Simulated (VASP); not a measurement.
# FeSO4 (Cmcm) in VASP: single point with PBEsol

Aim: the single point of FeSO4 with PBEsol.

All numbers are computed with VASP 6.6.1; they aren't measurements. Logs are shortened: lines on timing, memory, paths and dates and some standing lists are left out, and cuts for length are marked.

## Step 1: The cell of the first run

The structure is orthorhombic, space group Cmcm (No. 63). The conventional cell has a = 5.358 Å, b = 8.003 Å, c = 6.240 Å, α = 90.00°, β = 90.00°, γ = 90.00°. Fe (site symmetry 2/m) has 6 O at 2.01 to 2.16 Å within 2.7 Å. Within 2.0 Å of S (site symmetry m2m) lie 4 O at 1.47 to 1.51 Å. O (site symmetry m) has 1 S at 1.51 Å within 2.0 Å. O (site symmetry m) has 1 S at 1.47 Å and 1 Fe at 2.01 Å within 2.1 Å.

## Step 2: Single point, PBEsol, collinear spin, ferromagnetic start

Input file INCAR:

```
PREC = Accurate
ENCUT = 520
EDIFF = 1E-6
ISMEAR = 0
SIGMA = 0.1
LREAL = False
LASPH = True
NELM = 150
ALGO = Normal
ISIF = 2
LWAVE = False
LCHARG = False
ISPIN = 2
MAGMOM = 3.66 3.66 0 0 0 0 0 0 0 0 0 0
LORBIT = 11
LMAXMIX = 4
GGA = PS
NBANDS = 54
```

Input file KPOINTS:

```
Automatic mesh
0
Gamma
  4 4 4
```

Input file POSCAR:

```
FeSO4
1.0
    2.6792056419     -4.0014085304      0.0000000000
    2.6792056419      4.0014085304      0.0000000000
    0.0000000000      0.0000000000      6.2395717255
Fe S O
2 2 8
Direct
    0.0000000000      0.0000000000      0.5000000000
    0.0000000000      0.0000000000      0.0000000000
    0.6504138696      0.3495861304      0.2500000000
    0.3495861304      0.6504138696      0.7500000000
    0.2327742999      0.3115875368      0.7500000000
    0.7672257001      0.6884124632      0.2500000000
    0.3115875368      0.2327742999      0.2500000000
    0.6884124632      0.7672257001      0.7500000000
    0.2480782791      0.7519217209      0.9468344312
    0.7519217209      0.2480782791      0.4468344312
    0.7519217209      0.2480782791      0.0531655688
    0.2480782791      0.7519217209      0.5531655688
```

Potentials or basis: VASP PAW PBE potentials, release 64 (Fe, S, O).

Launch:

```
cat potpaw_PBE.64/Fe/POTCAR potpaw_PBE.64/S/POTCAR potpaw_PBE.64/O/POTCAR > POTCAR
mpirun -np 1 vasp_std > vasp.out
```

OUTCAR:

```text
PREC = Accurate
   ENCUT = 520
   EDIFF = 1E-6
   ISMEAR = 0
   LREAL = False
   LASPH = True
   NELM = 150
   ISIF = 2
   ISPIN = 2
   LORBIT = 11
   GGA = PS

 ion  position               nearest neighbor table
   1  0.000  0.000  0.500-  10 2.01  12 2.01   7 2.16   8 2.16   5 2.16   6 2.16   2 3.12   2 3.12

   2  0.000  0.000  0.000-   9 2.01  11 2.01   7 2.16   8 2.16   5 2.16   6 2.16   1 3.12   1 3.12

   3  0.650  0.350  0.250-  10 1.47  11 1.47   6 1.51   7 1.51
   4  0.350  0.650  0.750-   9 1.47  12 1.47   5 1.51   8 1.51
   5  0.233  0.312  0.750-   4 1.51   2 2.16   1 2.16
   6  0.767  0.688  0.250-   3 1.51   2 2.16   1 2.16
   7  0.312  0.233  0.250-   3 1.51   2 2.16   1 2.16
   8  0.688  0.767  0.750-   4 1.51   2 2.16   1 2.16
   9  0.248  0.752  0.947-   4 1.47   2 2.01
  10  0.752  0.248  0.447-   3 1.47   1 2.01
  11  0.752  0.248  0.053-   3 1.47   2 2.01
  12  0.248  0.752  0.553-   4 1.47   1 2.01

  LATTYP: Found a base centered orthorhombic cell.
 ALAT       =     5.3584112838
 B/A-ratio  =     1.4935055629
 C/A-ratio  =     1.1644443465

  Lattice vectors:

 A1 = (   2.6792056419,  -4.0014085304,   0.0000000000)
 A2 = (   2.6792056419,   4.0014085304,   0.0000000000)
 A3 = (   0.0000000000,   0.0000000000,   6.2395717255)

Analysis of symmetry for initial positions (statically):
=====================================================================
 Subroutine PRICEL returns:
 Original cell was already a primitive cell.

 Routine SETGRP: Setting up the symmetry group for a
 base centered orthorhombic supercell.

 Subroutine GETGRP returns: Found  8 space group operations
 (whereof  4 operations were pure point group operations)
 out of a pool of  8 trial point group operations.

The static configuration has the point symmetry C_2h.
 The point group associated with its full space group is D_2h.

Analysis of symmetry for dynamics (positions and initial velocities):
=====================================================================
 Subroutine PRICEL returns:
 Original cell was already a primitive cell.

 Routine SETGRP: Setting up the symmetry group for a
 base centered orthorhombic supercell.

 Subroutine GETGRP returns: Found  8 space group operations
[... 184 lines left out ...]

 val. band max:        4.7264610570   @ k =   0.0000   0.0000   0.0000
 cond. band min:       4.7362639375   @ k =   0.2500  -0.0000   0.0000
 fundamental gap:      0.0098028805
 Fermi energy:         4.7343884497

 spin component 1

 k-point     1 :       0.0000    0.0000    0.0000
  band No.  band energies     occupation
      1     -21.4289      1.00000
      2     -21.1693      1.00000
      3     -17.3457      1.00000
      4     -17.0424      1.00000
      5     -17.0047      1.00000
      6     -16.9986      1.00000
[... 1102 lines left out ...]
     49      11.0530      0.00000
     50      11.0530      0.00000
 Fermi energy:         4.7343884497

 spin component 2

 k-point     1 :       0.0000    0.0000    0.0000
  band No.  band energies     occupation
      1     -21.3348      1.00000
      2     -21.0772      1.00000
      3     -17.2445      1.00000
      4     -16.9095      1.00000
      5     -16.8860      1.00000
      6     -16.8781      1.00000
[... 1102 lines left out ...]
     49      11.1787      0.00000
     50      11.1787      0.00000
 [bands above 50 left out]

------------------------ aborting loop because EDIFF is reached ----------------------------------------

  FORCE on cell =-STRESS in cart. coord.  units (eV):
  Direction    XX          YY          ZZ          XY          YZ          ZX
  --------------------------------------------------------------------------------------
  -------------------------------------------------------------------------------------
  Total       -0.4971961     -0.3855542     -1.0075681      0.0000000     -0.0000000      0.0000000
  in kB       -5.9543534     -4.6173442    -12.0664985      0.0000000     -0.0000000      0.0000000
  external PRESSURE =      -7.5460654 kB  Pullay stress =       0.0000000 kB

 VOLUME and BASIS-vectors are now :
 -----------------------------------------------------------------------------
  energy-cutoff  :      520.00
  volume of cell :      133.78
      direct lattice vectors                 reciprocal lattice vectors
     2.679205642 -4.001408530  0.000000000     0.186622480 -0.124955999  0.000000000
     2.679205642  4.001408530  0.000000000     0.186622480  0.124955999  0.000000000
     0.000000000  0.000000000  6.239571726     0.000000000  0.000000000  0.160267410

 POSITION                                       TOTAL-FORCE (eV/Angst)
 -----------------------------------------------------------------------------------
      0.00000      0.00000      3.11979        -0.000000      0.000000     -0.000000
      0.00000      0.00000      0.00000         0.000000      0.000000     -0.000000
      2.67921     -1.20373      1.55989         0.000000     -0.002076     -0.000000
      2.67921      1.20373      4.67968         0.000000      0.002076     -0.000000
      1.45846      0.31536      4.67968         0.071938      0.062178     -0.000000
      3.89995     -0.31536      1.55989        -0.071938     -0.062178     -0.000000
      1.45846     -0.31536      1.55989         0.071938     -0.062178     -0.000000
      3.89995      0.31536      4.67968        -0.071938      0.062178     -0.000000
      2.67921      2.01608      5.90784         0.000000     -0.086440     -0.119145
      2.67921     -2.01608      2.78806         0.000000      0.086440     -0.119145
      2.67921     -2.01608      0.33173         0.000000      0.086440      0.119145
      2.67921      2.01608      3.45152         0.000000     -0.086440      0.119145
 -----------------------------------------------------------------------------------
    total drift:                               -0.000000      0.000000     -0.000000

  FREE ENERGIE OF THE ION-ELECTRON SYSTEM (eV)
  ---------------------------------------------------
  free  energy   TOTEN  =       -83.4757953705 eV

  energy  without entropy=      -83.4392925556  energy(sigma->0) =      -83.45754396

 total charge

# of ion       s       p       d       tot
------------------------------------------
    1        0.264   0.347   6.069   6.680
    2        0.264   0.347   6.069   6.680
    3        1.226   2.260   0.000   3.486
    4        1.226   2.260   0.000   3.486
    5        1.566   3.560   0.000   5.126
    6        1.566   3.560   0.000   5.126
    7        1.566   3.560   0.000   5.126
    8        1.566   3.560   0.000   5.126
    9        1.577   3.577   0.000   5.154
   10        1.577   3.577   0.000   5.154
   11        1.577   3.577   0.000   5.154
   12        1.577   3.577   0.000   5.154
--------------------------------------------------
tot         15.552  33.763  12.139  61.454

 magnetization (x)

# of ion       s       p       d       tot
------------------------------------------
    1        0.018   0.015   3.571   3.603
    2        0.018   0.015   3.571   3.603
    3        0.004   0.015   0.000   0.018
    4        0.004   0.015   0.000   0.018
    5        0.012   0.064   0.000   0.075
    6        0.012   0.064   0.000   0.075
    7        0.012   0.064   0.000   0.075
    8        0.012   0.064   0.000   0.075
    9        0.006   0.042   0.000   0.049
   10        0.006   0.042   0.000   0.049
   11        0.006   0.042   0.000   0.049
   12        0.006   0.042   0.000   0.049
--------------------------------------------------
tot          0.115   0.483   7.142   7.740
```

OSZICAR:

```text
N       E                     dE             d eps       ncg     rms          rms(c)
DAV:   1     0.891599358696E+03    0.89160E+03   -0.35632E+04  4544   0.146E+03
DAV:   2     0.262936270782E+02   -0.86531E+03   -0.78670E+03  4876   0.408E+02
DAV:   3    -0.900945614065E+02   -0.11639E+03   -0.11242E+03  5378   0.172E+02
DAV:   4    -0.949353729917E+02   -0.48408E+01   -0.47296E+01  6016   0.372E+01
[... 10 lines left out ...]
DAV:  15    -0.834758554620E+02   -0.98131E-04   -0.15539E-03  6634   0.179E-01    0.917E-02
DAV:  16    -0.834758037672E+02    0.51695E-04   -0.71214E-05  6604   0.745E-02    0.529E-02
DAV:  17    -0.834757935101E+02    0.10257E-04   -0.81542E-05  6746   0.451E-02    0.169E-02
DAV:  18    -0.834757949267E+02   -0.14166E-05   -0.35545E-06  4232   0.231E-02    0.590E-03
DAV:  19    -0.834757953705E+02   -0.44384E-06   -0.15022E-06  3130   0.809E-03
   1 F= -.83475795E+02 E0= -.83457544E+02  d E =-.365028E-01  mag=     8.0000
```

It took 8.3 min on 1 thread of Intel Xeon 8259CL, shared host; peak memory 0.42 GiB.

What came out:

```yaml
Free_energy: -83.4758 eV
Pressure: -0.8 GPa
Largest_force: 0.147 eV/Å
Band_gap_on_the_k_mesh: zero (filled and empty bands overlap)
Net_moment: 8.00 μB per cell
Site_moments: Fe +3.60; S +0.02; O +0.07, +0.05 (each value once) μB
Valence_electrons_inside_the_program's_atomic_spheres: Fe 6.68; S 3.49; O 5.13, 5.15 (each value once)
```

Forces on the atoms (eV/Å):
```
Fe   0.000  0.000  0.000
Fe   0.000  0.000  0.000
S    0.000 -0.002  0.000
S    0.000  0.002  0.000
O    0.072  0.062  0.000
O   -0.072 -0.062  0.000
O    0.072 -0.062  0.000
O   -0.072  0.062  0.000
O    0.000 -0.086 -0.119
O    0.000  0.086 -0.119
O    0.000  0.086  0.119
O    0.000 -0.086  0.119
```

Levels at points of the mesh, in eV from the Fermi level:
Spin up:
```csv
k point,band 40,band 41,band 42,band 43,band 44,band 45
"(0.00, 0.00, 0.00)",-1.93,-1.66,-1.66,2.07,4.34,4.66
"(0.50, 0.00, 0.00)",-2.40,-1.63,-1.28,4.47,4.69,5.26
"(0.50, 0.50, 0.00)",-1.92,-1.54,-1.05,3.50,4.23,5.01
"(0.00, 0.00, 0.50)",-2.09,-1.88,-1.88,3.28,3.28,5.53
"(0.50, 0.00, 0.50)",-2.41,-1.63,-1.63,4.83,4.83,5.85
"(0.50, 0.50, 0.50)",-1.83,-1.68,-1.68,4.25,4.25,5.17
```
Spin down:
```tsv
k point	band 32	band 33	band 34	band 35	band 36	band 37
(0.00, 0.00, 0.00)	-3.15	-0.82	-0.01	0.07	0.20	0.32
(0.50, 0.00, 0.00)	-3.50	-0.69	0.01	0.12	0.32	0.33
(0.50, 0.50, 0.00)	-3.40	-0.97	-0.26	0.15	0.19	0.29
(0.00, 0.00, 0.50)	-3.13	-0.30	-0.30	0.05	0.05	0.31
(0.50, 0.00, 0.50)	-3.72	-0.17	-0.17	0.10	0.10	0.30
(0.50, 0.50, 0.50)	-3.46	-0.37	-0.37	-0.04	-0.04	0.34
```

Caveat: the PAW data sets were made with another functional, which shifts forces and pressure a little; semilocal functionals often make such compounds metallic where correlation or magnetic order opens a gap, which also shifts bond lengths; the run started ferromagnetic, and an antiferromagnetic order may lie lower in energy. With open d or f shells a metallic result of PBEsol can be an artefact of self-interaction; +U or a hybrid may open a gap.
